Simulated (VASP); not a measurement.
# CdF2: NMR shieldings, part 3 of 3

Wanted: the shieldings and field gradients at the nuclei of CdF2. The cell is of the fluorite type, one of the forms listed for this formula. The start is a cell from a database of measured crystal structures.

VASP 6.6.1, plane waves and PAW; the level of theory is named at each step.

So far. Step 2 (Ground state): The cell has a gap of 3.09 eV on this mesh and a pressure of +6.2 GPa, which holds the misfit of the given cell and coordinates with this functional, and any error of cutoff, mesh and data sets. Spin-orbit coupling is left out, which can shift or reorder these edges.

**4. Another functional, PAW release LDA 64**

This step: chemical shifts by linear response (GIPAW), LDA; plane waves and PAW (Cd, F) (VASP 6.6.1).

The functional is changed, to see how much the shieldings depend on it.

Input file INCAR:

```
SYSTEM = CdF2
PREC = Accurate
ENCUT = 560
EDIFF = 1E-09
NELM = 100
ISMEAR = 0
SIGMA = 0.01
LREAL = .FALSE.
ALGO = Normal
GGA = CA
NBANDS = 19
LWAVE = .FALSE.
LCHARG = .FALSE.
KPAR = 2
LCHIMAG = .TRUE.
LEFG = .TRUE.
DQ = 0.001
ICHIBARE = 1
LNMR_SYM_RED = .TRUE.
```

Input file POSCAR:

```
CdF2
1.0
    0.0000000000      2.6940000000      2.6940000000
    2.6940000000      0.0000000000      2.6940000000
    2.6940000000      2.6940000000      0.0000000000
Cd F
1 2
Direct
    0.0000000000      0.0000000000      0.0000000000
    0.7500000000      0.7500000000      0.7500000000
    0.2500000000      0.2500000000      0.2500000000
```

Input file KPOINTS:

```
Automatic mesh
0
Gamma
8 8 8
0 0 0
```

PAW data sets: Cd and F (LDA family, release 64).

On the command line:

```sh
mpirun -np 2 vasp_std
```

What it wrote:

```text
[banner, memory and clock lines left out]
running    2 mpi-ranks, on    1 nodes
 distrk:  each k-point on    1 cores,    2 groups
 distr:  one band on    1 cores,    1 groups

 POSCAR found type information on POSCAR CdF
 POSCAR found :  2 types and       3 ions
 LDA part: xc-table for (Slater(with rela. corr.)+CA(PZ))
 , standard interpolation
 POSCAR, INCAR and KPOINTS ok, starting setup
 FFT: planning ... GRIDC
 FFT: planning ... GRID_SOFT
 FFT: planning ... GRID
 WAVECAR not read
 entering main loop
       N       E                     dE             d eps       ncg     rms          rms(c)
DAV:   1     0.206112408624E+03    0.20611E+03   -0.16278E+04  1126   0.148E+03
DAV:   2    -0.487081022096E+01   -0.21098E+03   -0.20386E+03  1195   0.368E+02
DAV:   3    -0.142364299256E+02   -0.93656E+01   -0.93336E+01  1224   0.849E+01
DAV:   4    -0.142827485493E+02   -0.46319E-01   -0.46314E-01  1183   0.608E+00
DAV:   5    -0.142829166822E+02   -0.16813E-03   -0.16813E-03  1204   0.342E-01    0.991E+00
DAV:   6    -0.127433056273E+02    0.15396E+01   -0.38908E+00  1429   0.379E+01    0.748E+00
DAV:   7    -0.127527453635E+02   -0.94397E-02   -0.71746E-01  1117   0.818E+00    0.428E+00
DAV:   8    -0.127258304612E+02    0.26915E-01   -0.15167E-01  1162   0.356E+00    0.724E-01
DAV:   9    -0.127166064019E+02    0.92241E-02   -0.31102E-02  1397   0.219E+00    0.961E-02
DAV:  10    -0.127168673441E+02   -0.26094E-03   -0.29520E-03  1150   0.588E-01    0.730E-02
DAV:  11    -0.127168917983E+02   -0.24454E-04   -0.12887E-04  1236   0.185E-01    0.432E-02
DAV:  12    -0.127168817569E+02    0.10041E-04   -0.55625E-05  1150   0.751E-02    0.816E-03
DAV:  13    -0.127168821865E+02   -0.42952E-06   -0.38703E-06  1171   0.177E-02    0.400E-03
DAV:  14    -0.127168821258E+02    0.60655E-07   -0.23092E-07  1224   0.648E-03    0.692E-04
DAV:  15    -0.127168821254E+02    0.36471E-09   -0.26615E-08  1189   0.266E-03    0.349E-04
DAV:  16    -0.127168821253E+02    0.12597E-09   -0.39704E-09  1157   0.999E-04
ion   1
     0.0000000     0.0000000    -0.0000000     0.0000000    -0.0000000     0.0000000
     0.0000561     0.0000000    -0.0000000     0.0000000    -0.0000000     0.0000000
     0.0000772     0.0000000    -0.0000000     0.0000000    -0.0000000     0.0000000
     0.0001064     0.0000000    -0.0000000     0.0000000    -0.0000000     0.0000000
     0.0001465     0.0000000    -0.0000000     0.0000000    -0.0000000     0.0000000

     0.0000000     0.0000000    -0.0000000     0.0000000    -0.0000000     0.0000000
     0.0000561     0.0000000    -0.0000000     0.0000000    -0.0000000     0.0000000
     0.0000772     0.0000000    -0.0000000     0.0000000    -0.0000000     0.0000000
     0.0001064     0.0000000    -0.0000000     0.0000000    -0.0000000     0.0000000
     0.0001465     0.0000000    -0.0000000     0.0000000    -0.0000000     0.0000000

ion   2
     0.0000000     0.0000000     0.0000000     0.0000000     0.0000000     0.0000000
     0.0000310     0.0000000     0.0000000     0.0000000     0.0000000     0.0000000
     0.0000427     0.0000000     0.0000000     0.0000000     0.0000000     0.0000000
     0.0000588     0.0000000     0.0000000     0.0000000     0.0000000     0.0000000
     0.0000810     0.0000000     0.0000000     0.0000000     0.0000000     0.0000000

     0.0000000     0.0000000     0.0000000     0.0000000     0.0000000     0.0000000
     0.0000310     0.0000000     0.0000000     0.0000000     0.0000000     0.0000000
     0.0000427     0.0000000     0.0000000     0.0000000     0.0000000     0.0000000
     0.0000588     0.0000000     0.0000000     0.0000000     0.0000000     0.0000000
     0.0000810     0.0000000     0.0000000     0.0000000     0.0000000     0.0000000

ion   3
     0.0000000    -0.0000000    -0.0000000    -0.0000000     0.0000000     0.0000000
     0.0000310    -0.0000000    -0.0000000    -0.0000000     0.0000000     0.0000000
     0.0000427    -0.0000000    -0.0000000    -0.0000000     0.0000000     0.0000000
     0.0000588    -0.0000000    -0.0000000    -0.0000000     0.0000000     0.0000000
     0.0000810    -0.0000000    -0.0000000    -0.0000000     0.0000000     0.0000000

     0.0000000    -0.0000000    -0.0000000    -0.0000000     0.0000000     0.0000000
     0.0000310    -0.0000000    -0.0000000    -0.0000000     0.0000000     0.0000000
     0.0000427    -0.0000000    -0.0000000    -0.0000000     0.0000000     0.0000000
     0.0000588    -0.0000000    -0.0000000    -0.0000000     0.0000000     0.0000000
     0.0000810    -0.0000000    -0.0000000    -0.0000000     0.0000000     0.0000000

   1 F= -.12716882E+02 E0= -.12716882E+02  d E =-.875444E-17
DAV:   1    -0.187964702359E+03   -0.18796E+03    0.00000E+00     0   0.000E+00
DAV:   2    -0.187964702359E+03    0.00000E+00    0.00000E+00     0   0.000E+00
BDIR= 1  IDIR= 2  IQ= -1
DAV:   1    -0.375924108542E+03   -0.37592E+03   -0.33594E-02  1159   0.125E+00
DAV:   2    -0.375924188340E+03   -0.79798E-04   -0.79798E-04  1144   0.214E-01
DAV:   3    -0.375924188457E+03   -0.11662E-06   -0.11665E-06  1231   0.977E-03
DAV:   4    -0.375924188457E+03   -0.35823E-09   -0.33974E-09  1155   0.479E-04
       N       E                     dE             d eps       ncg     rms
RMM:   1    -0.953757971289E+02   -0.95376E+02   -0.91475E+01  1764   0.604E+01
RMM:   2    -0.972288204091E+02   -0.18530E+01   -0.53576E+00  2056   0.892E+00
RMM:   3    -0.973395322490E+02   -0.11071E+00   -0.14329E-01  2070   0.123E+00
RMM:   4    -0.973451066863E+02   -0.55744E-02   -0.14273E-02  2099   0.266E-01
RMM:   5    -0.973454518998E+02   -0.34521E-03   -0.42035E-04  2080   0.525E-02
RMM:   6    -0.973454701120E+02   -0.18212E-04   -0.47745E-05  1985   0.136E-02
RMM:   7    -0.973454722064E+02   -0.20945E-05   -0.30317E-06  1718   0.336E-03
RMM:   8    -0.973454723508E+02   -0.14439E-06   -0.40173E-07  1546   0.922E-04
RMM:   9    -0.973454723648E+02   -0.13985E-07   -0.31647E-08  1226   0.246E-04
RMM:  10    -0.973454723656E+02   -0.77114E-09   -0.17459E-09  1005   0.851E-05
BDIR= 1  IDIR= 2  IQ=  0
DAV:   1    -0.375929132257E+03   -0.37593E+03   -0.39035E-10   593   0.181E-04
DAV:   2    -0.375929132257E+03   -0.28990E-11   -0.23324E-11   572   0.462E-05
       N       E                     dE             d eps       ncg     rms
RMM:   1    -0.953921592619E+02   -0.95392E+02   -0.91557E+01  1764   0.604E+01
RMM:   2    -0.972570743658E+02   -0.18649E+01   -0.54350E+00  2053   0.893E+00
RMM:   3    -0.973643542292E+02   -0.10728E+00   -0.14159E-01  2069   0.123E+00
RMM:   4    -0.973695342378E+02   -0.51800E-02   -0.12776E-02  2081   0.262E-01
RMM:   5    -0.973698677153E+02   -0.33348E-03   -0.42078E-04  2060   0.523E-02
[...]
RLQ:  10    -0.557039529867E+01   -0.15465E-09   -0.26196E-10   627   0.637E-05
BDIR= 3  IDIR= 1  IQ= -1
DAV:   1    -0.375930298341E+03   -0.37593E+03   -0.34154E-02  1174   0.126E+00
DAV:   2    -0.375930382135E+03   -0.83794E-04   -0.83794E-04  1129   0.222E-01
DAV:   3    -0.375930382258E+03   -0.12246E-06   -0.12241E-06  1224   0.102E-02
DAV:   4    -0.375930382258E+03   -0.38324E-09   -0.38097E-09  1163   0.503E-04
       N       E                     dE             d eps       ncg     rms
RMM:   1    -0.964321740824E+02   -0.96432E+02   -0.94437E+01  1839   0.603E+01
RMM:   2    -0.988803234332E+02   -0.24481E+01   -0.73726E+00  2100   0.101E+01
RMM:   3    -0.990108120465E+02   -0.13049E+00   -0.16238E-01  2104   0.153E+00
RMM:   4    -0.990174157295E+02   -0.66037E-02   -0.16683E-02  2159   0.342E-01
RMM:   5    -0.990178348775E+02   -0.41915E-03   -0.56990E-04  2127   0.699E-02
RMM:   6    -0.990178621483E+02   -0.27271E-04   -0.60826E-05  2076   0.180E-02
RMM:   7    -0.990178651629E+02   -0.30146E-05   -0.53408E-06  1879   0.467E-03
RMM:   8    -0.990178654595E+02   -0.29656E-06   -0.61443E-07  1746   0.130E-03
RMM:   9    -0.990178654972E+02   -0.37686E-07   -0.71851E-08  1403   0.380E-04
RMM:  10    -0.990178655014E+02   -0.42666E-08   -0.83164E-09  1148   0.142E-04
RMM:  11    -0.990178655020E+02   -0.57000E-09   -0.11154E-09  1031   0.754E-05
BDIR= 3  IDIR= 1  IQ=  0
DAV:   1    -0.375929132257E+03   -0.37593E+03   -0.39051E-10   593   0.181E-04
DAV:   2    -0.375929132257E+03   -0.52296E-10   -0.24163E-11   572   0.462E-05
       N       E                     dE             d eps       ncg     rms
RMM:   1    -0.964405511486E+02   -0.96441E+02   -0.94451E+01  1839   0.603E+01
RMM:   2    -0.988916474829E+02   -0.24511E+01   -0.73864E+00  2099   0.101E+01
RMM:   3    -0.990224244905E+02   -0.13078E+00   -0.16280E-01  2102   0.153E+00
RMM:   4    -0.990290532670E+02   -0.66288E-02   -0.16753E-02  2139   0.342E-01
RMM:   5    -0.990294739100E+02   -0.42064E-03   -0.57282E-04  2101   0.698E-02
RMM:   6    -0.990295012954E+02   -0.27385E-04   -0.61076E-05  2017   0.180E-02
RMM:   7    -0.990295043306E+02   -0.30352E-05   -0.54136E-06  1790   0.467E-03
RMM:   8    -0.990295046300E+02   -0.29939E-06   -0.62078E-07  1662   0.130E-03
RMM:   9    -0.990295046679E+02   -0.37935E-07   -0.72508E-08  1345   0.379E-04
RMM:  10    -0.990295046722E+02   -0.42943E-08   -0.83776E-09  1084   0.141E-04
RMM:  11    -0.990295046728E+02   -0.57287E-09   -0.11238E-09   957   0.749E-05
BDIR= 3  IDIR= 1  IQ=  1
DAV:   1    -0.375927921584E+03   -0.37593E+03   -0.34167E-02  1174   0.126E+00
DAV:   2    -0.375928005387E+03   -0.83804E-04   -0.83804E-04  1129   0.222E-01
DAV:   3    -0.375928005509E+03   -0.12133E-06   -0.12133E-06  1232   0.102E-02
DAV:   4    -0.375928005509E+03   -0.36789E-09   -0.36195E-09  1163   0.488E-04
       N       E                     dE             d eps       ncg     rms
RMM:   1    -0.964467018145E+02   -0.96447E+02   -0.94477E+01  1840   0.603E+01
RMM:   2    -0.989026827809E+02   -0.24560E+01   -0.74067E+00  2098   0.101E+01
RMM:   3    -0.990333058999E+02   -0.13062E+00   -0.15885E-01  2103   0.153E+00
RMM:   4    -0.990399420741E+02   -0.66362E-02   -0.16948E-02  2161   0.343E-01
RMM:   5    -0.990403696446E+02   -0.42757E-03   -0.59927E-04  2125   0.703E-02
RMM:   6    -0.990403978736E+02   -0.28229E-04   -0.62743E-05  2075   0.182E-02
RMM:   7    -0.990404009775E+02   -0.31039E-05   -0.56732E-06  1878   0.473E-03
RMM:   8    -0.990404012867E+02   -0.30920E-06   -0.63711E-07  1745   0.133E-03
RMM:   9    -0.990404013260E+02   -0.39339E-07   -0.79223E-08  1401   0.388E-04
RMM:  10    -0.990404013304E+02   -0.43928E-08   -0.85287E-09  1142   0.142E-04
RMM:  11    -0.990404013310E+02   -0.57972E-09   -0.11440E-09  1019   0.748E-05
BDIR= 3  IDIR= 2  IQ= -1
DAV:   1    -0.375924108542E+03   -0.37592E+03   -0.33594E-02  1159   0.125E+00
DAV:   2    -0.375924188340E+03   -0.79798E-04   -0.79798E-04  1144   0.214E-01
DAV:   3    -0.375924188457E+03   -0.11668E-06   -0.11665E-06  1231   0.977E-03
DAV:   4    -0.375924188457E+03   -0.25932E-09   -0.33979E-09  1155   0.479E-04
       N       E                     dE             d eps       ncg     rms
RMM:   1    -0.976997010691E+02   -0.97700E+02   -0.10058E+02  1799   0.607E+01
RMM:   2    -0.100352112280E+03   -0.26524E+01   -0.80484E+00  2067   0.101E+01
RMM:   3    -0.100505297840E+03   -0.15319E+00   -0.19122E-01  2066   0.155E+00
RMM:   4    -0.100512963031E+03   -0.76652E-02   -0.20124E-02  2128   0.348E-01
RMM:   5    -0.100513390602E+03   -0.42757E-03   -0.49457E-04  2080   0.677E-02
RMM:   6    -0.100513410280E+03   -0.19678E-04   -0.53046E-05  2037   0.168E-02
RMM:   7    -0.100513412382E+03   -0.21026E-05   -0.29144E-06  1815   0.401E-03
RMM:   8    -0.100513412514E+03   -0.13149E-06   -0.37088E-07  1679   0.105E-03
RMM:   9    -0.100513412527E+03   -0.13357E-07   -0.21249E-08  1342   0.261E-04
RMM:  10    -0.100513412528E+03   -0.99502E-09   -0.24672E-09  1055   0.986E-05
BDIR= 3  IDIR= 2  IQ=  0
DAV:   1    -0.375929132257E+03   -0.37593E+03   -0.39065E-10   593   0.181E-04
DAV:   2    -0.375929132257E+03    0.39790E-11   -0.24834E-11   572   0.462E-05
       N       E                     dE             d eps       ncg     rms
RMM:   1    -0.976811239907E+02   -0.97681E+02   -0.10051E+02  1799   0.608E+01
RMM:   2    -0.100324213922E+03   -0.26431E+01   -0.80162E+00  2068   0.101E+01
RMM:   3    -0.100476456650E+03   -0.15224E+00   -0.19058E-01  2069   0.154E+00
RMM:   4    -0.100484001945E+03   -0.75453E-02   -0.19769E-02  2115   0.346E-01
RMM:   5    -0.100484424129E+03   -0.42218E-03   -0.48766E-04  2063   0.674E-02
RMM:   6    -0.100484443611E+03   -0.19483E-04   -0.52376E-05  1998   0.168E-02
RMM:   7    -0.100484445688E+03   -0.20766E-05   -0.28591E-06  1731   0.399E-03
RMM:   8    -0.100484445816E+03   -0.12818E-06   -0.36169E-07  1627   0.104E-03
RMM:   9    -0.100484445829E+03   -0.13021E-07   -0.20602E-08  1308   0.260E-04
RMM:  10    -0.100484445830E+03   -0.96190E-09   -0.23773E-09  1023   0.978E-05
BDIR= 3  IDIR= 2  IQ=  1
DAV:   1    -0.375934014829E+03   -0.37593E+03   -0.33579E-02  1159   0.125E+00
DAV:   2    -0.375934094657E+03   -0.79828E-04   -0.79828E-04  1141   0.214E-01
DAV:   3    -0.375934094775E+03   -0.11750E-06   -0.11748E-06  1228   0.978E-03
DAV:   4    -0.375934094775E+03   -0.31486E-09   -0.34956E-09  1144   0.489E-04
       N       E                     dE             d eps       ncg     rms
RMM:   1    -0.976609723832E+02   -0.97661E+02   -0.10044E+02  1799   0.608E+01
RMM:   2    -0.100284385422E+03   -0.26234E+01   -0.78727E+00  2067   0.101E+01
RMM:   3    -0.100446710473E+03   -0.16233E+00   -0.20957E-01  2070   0.156E+00
RMM:   4    -0.100454377954E+03   -0.76675E-02   -0.19137E-02  2128   0.344E-01
RMM:   5    -0.100454797739E+03   -0.41978E-03   -0.49749E-04  2079   0.675E-02
RMM:   6    -0.100454816982E+03   -0.19243E-04   -0.51116E-05  2038   0.166E-02
RMM:   7    -0.100454819031E+03   -0.20489E-05   -0.28135E-06  1809   0.399E-03
RMM:   8    -0.100454819156E+03   -0.12493E-06   -0.35158E-07  1678   0.104E-03
RMM:   9    -0.100454819168E+03   -0.12737E-07   -0.20073E-08  1341   0.260E-04
RMM:  10    -0.100454819169E+03   -0.93517E-09   -0.23108E-09  1063   0.980E-05
       N       E                     dE             d eps       ncg     rms
RLQ:   1    -0.500143661138E+01   -0.50014E+01   -0.13636E+01  1431   0.371E+01
RLQ:   2    -0.522696604721E+01   -0.22553E+00   -0.42891E-01  1847   0.220E+00
RLQ:   3    -0.523398024035E+01   -0.70142E-02   -0.90993E-03  1804   0.305E-01
RLQ:   4    -0.523431689085E+01   -0.33665E-03   -0.69363E-04  1826   0.603E-02
RLQ:   5    -0.523434242814E+01   -0.25537E-04   -0.40055E-05  1649   0.137E-02
RLQ:   6    -0.523434415372E+01   -0.17256E-05   -0.35386E-06  1329   0.335E-03
RLQ:   7    -0.523434434656E+01   -0.19284E-06   -0.31194E-07  1137   0.889E-04
RLQ:   8    -0.523434436306E+01   -0.16507E-07   -0.40037E-08   917   0.260E-04
RLQ:   9    -0.523434436442E+01   -0.13548E-08   -0.22795E-09   703   0.906E-05
RLQ:  10    -0.523434436453E+01   -0.11500E-09   -0.21525E-10   592   0.554E-05
```

Wall time 7 min (2 MPI ranks of AMD EPYC 7R43, shared host); peak memory 0.46 GiB; 14 min of CPU time.

Parts of OUTCAR (step 4):

```text
The static configuration has the point symmetry O_h .

 Found     29 irreducible k-points:

   NELECT =      26.0000    total number of electrons

  Total       -1.1590930     -1.1590930     -1.1590930     -0.0000000     -0.0000000      0.0000000
  in kB      -47.4904304    -47.4904304    -47.4904304     -0.0000000     -0.0000000      0.0000000
  external PRESSURE =     -47.4904304 kB  Pullay stress =       0.0000000 kB

 POSITION                                       TOTAL-FORCE (eV/Angst)
 -----------------------------------------------------------------------------------
      0.00000      0.00000      0.00000        -0.000000     -0.000000     -0.000000
      4.04100      4.04100      4.04100        -0.000000     -0.000000      0.000000
      1.34700      1.34700      1.34700         0.000000      0.000000      0.000000
 -----------------------------------------------------------------------------------
    total drift:                                0.000000     -0.000000      0.000000

  ORBITAL MAGNETIC SUSCEPTIBILITY, excluding core contribution
 -------------------------------------------------------------
  Approximate magnetic susceptibility, pGv (10^-6 cm^3/mole)
     1        -27.032313          0.000000          0.000000
     2         -0.000000        -27.032313          0.000000
     3         -0.000000          0.000000        -27.032313
 -------------------------------------------------------------
  Approximate magnetic susceptibility, vGv (10^-6 cm^3/mole)
     1        -25.000675         -0.000000          0.000000
     2          0.000000        -25.000675         -0.000000
     3          0.000000         -0.000000        -25.000675

  BDIR labels direction of applied magnetic field (i.e. B0)
  For BDIR==1, B0 along x-axis, etc.
  Induced field listed along cartesian directions for each BDIR
 ------------------------------------------------------------------------------------------
                 EXCLUDING G=0 CONTRIBUTION              INCLUDING G=0 CONTRIBUTION
 ------------------------------------------------------------------------------------------
  ion  BDIR            X           Y           Z                X           Y           Z
          (   iso_shield        span        skew ) (   iso_shield        span        skew )
 ------------------------------------------------------------------------------------------
    1     1    3856.8106      0.0000      0.0000        3869.5001      0.0000      0.0000
          2       0.0000   3856.8106      0.0000           0.0000   3869.5001     -0.0000
          3       0.0000      0.0000   3856.8106           0.0000     -0.0000   3869.5001
          (    3856.8106      0.0000      0.0000 ) (    3869.5001      0.0000      0.0000 )

    2     1     317.5316     -0.0000     -0.0000         330.2212     -0.0000     -0.0000
          2       0.0000    317.5316     -0.0000           0.0000    330.2212     -0.0000
          3       0.0000      0.0000    317.5316           0.0000      0.0000    330.2212
          (     317.5316      0.0000      0.0000 ) (     330.2212      0.0000      0.0000 )

    3     1     317.5316      0.0000     -0.0000         330.2212      0.0000     -0.0000
          2       0.0000    317.5316     -0.0000           0.0000    330.2212     -0.0000
          3       0.0000      0.0000    317.5316           0.0000      0.0000    330.2212
          (     317.5316      0.0000      0.0000 ) (     330.2212      0.0000      0.0000 )
 ------------------------------------------------------------------------------------------

[... 10 parts as in an earlier step ...]

[... 1 further part left out ...]
```

Numbers from this step:

| Property | Result |
| --- | --- |
| free energy (TOTEN) | -12.72 eV |
| Fermi energy | -1.608 eV |
| pressure | -4.749 GPa |
| gap on the k-mesh | 2.797 eV |
| least direct gap on the k-mesh | 3.278 eV |

Valence and core; the G = 0 term is that of a spherical sample. NMR shielding, by row:

```
atom  isotropic shielding (ppm)  span (ppm)  skew  isotropic shielding without the G = 0 term (ppm)
 Cd1                       3870           0     -                                              3857
  F2                      330.2           0     -                                             317.5
  F3                      330.2           0     -                                             317.5
```

Electric field gradients, by row:

| atom | Vxx (V/Å²) | Vyy (V/Å²) | Vzz (V/Å²) | asymmetry |
| --- | --- | --- | --- | --- |
| Cd1 | -0.001 | -0.001 | 0.003 | - |
| F2 | 0.004 | 0.004 | -0.008 | - |
| F3 | 0.004 | 0.004 | -0.008 | - |

Against the first run the largest change is -95.4 ppm, on Cd1.

**5. Summary**

This step: chemical shifts by linear response (GIPAW), PBE, LDA; plane waves and PAW (VASP 6.6.1).

No new run; the numbers come from the runs before.

Isotropic shieldings. Cost is wall time times ranks on a shared host. Shieldings by setting:

```
               run  ENCUT (eV)  k mesh  Cd1 a (ppm)  F2 c (ppm)  cost (core minutes)
         first run         560   8x8x8         3965       347.2                14.24
another functional         560   8x8x8         3870       330.2                13.97
```

**6. Results**

| Quantity | Value |
| --- | --- |
| Cd, isotropic shielding | 3964.9 ppm |
| F, isotropic shielding | 347.2 ppm |

In words: At PBE the isotropic shieldings are Cd 3964.9 ppm; F 347.2 ppm. In the first run all tensors are isotropic to 0.5 ppm, as the cubic site symmetry asks. In the undistorted cell the field gradients vanish by symmetry; what its table shows is numerical noise. Against the first shielding run, the one with another functional moves the shieldings by at most 95 ppm. Shifts were not obtained, since a shift is the shielding of a reference compound, computed alike, less these values. The G = 0 term is the part set by the sample's shape, taken here for a sphere. Spin-orbit effects on the shifts of and near heavy atoms are left out. No finer mesh was run. The cell is of the fluorite type, one of the forms listed for this formula. The given cell is kept, although it stands at +6.2 GPa at PBE and ENCUT = 560 eV, which holds the mismatch of the given cell with this functional and any basis-set error.

[Lines on the potential files, build, host, timing and source positions are cut from VASP's logs without a mark.]

[Logs are printed without paths, hosts, clocks, repeated set-up lines and the standing remarks that a program may print on its own settings, such as how far it seeks lower states.]

[Hosts, paths, dates, database ids (printed as entryN), source tags and the programs' standing remarks are cut or masked in the printed files.]
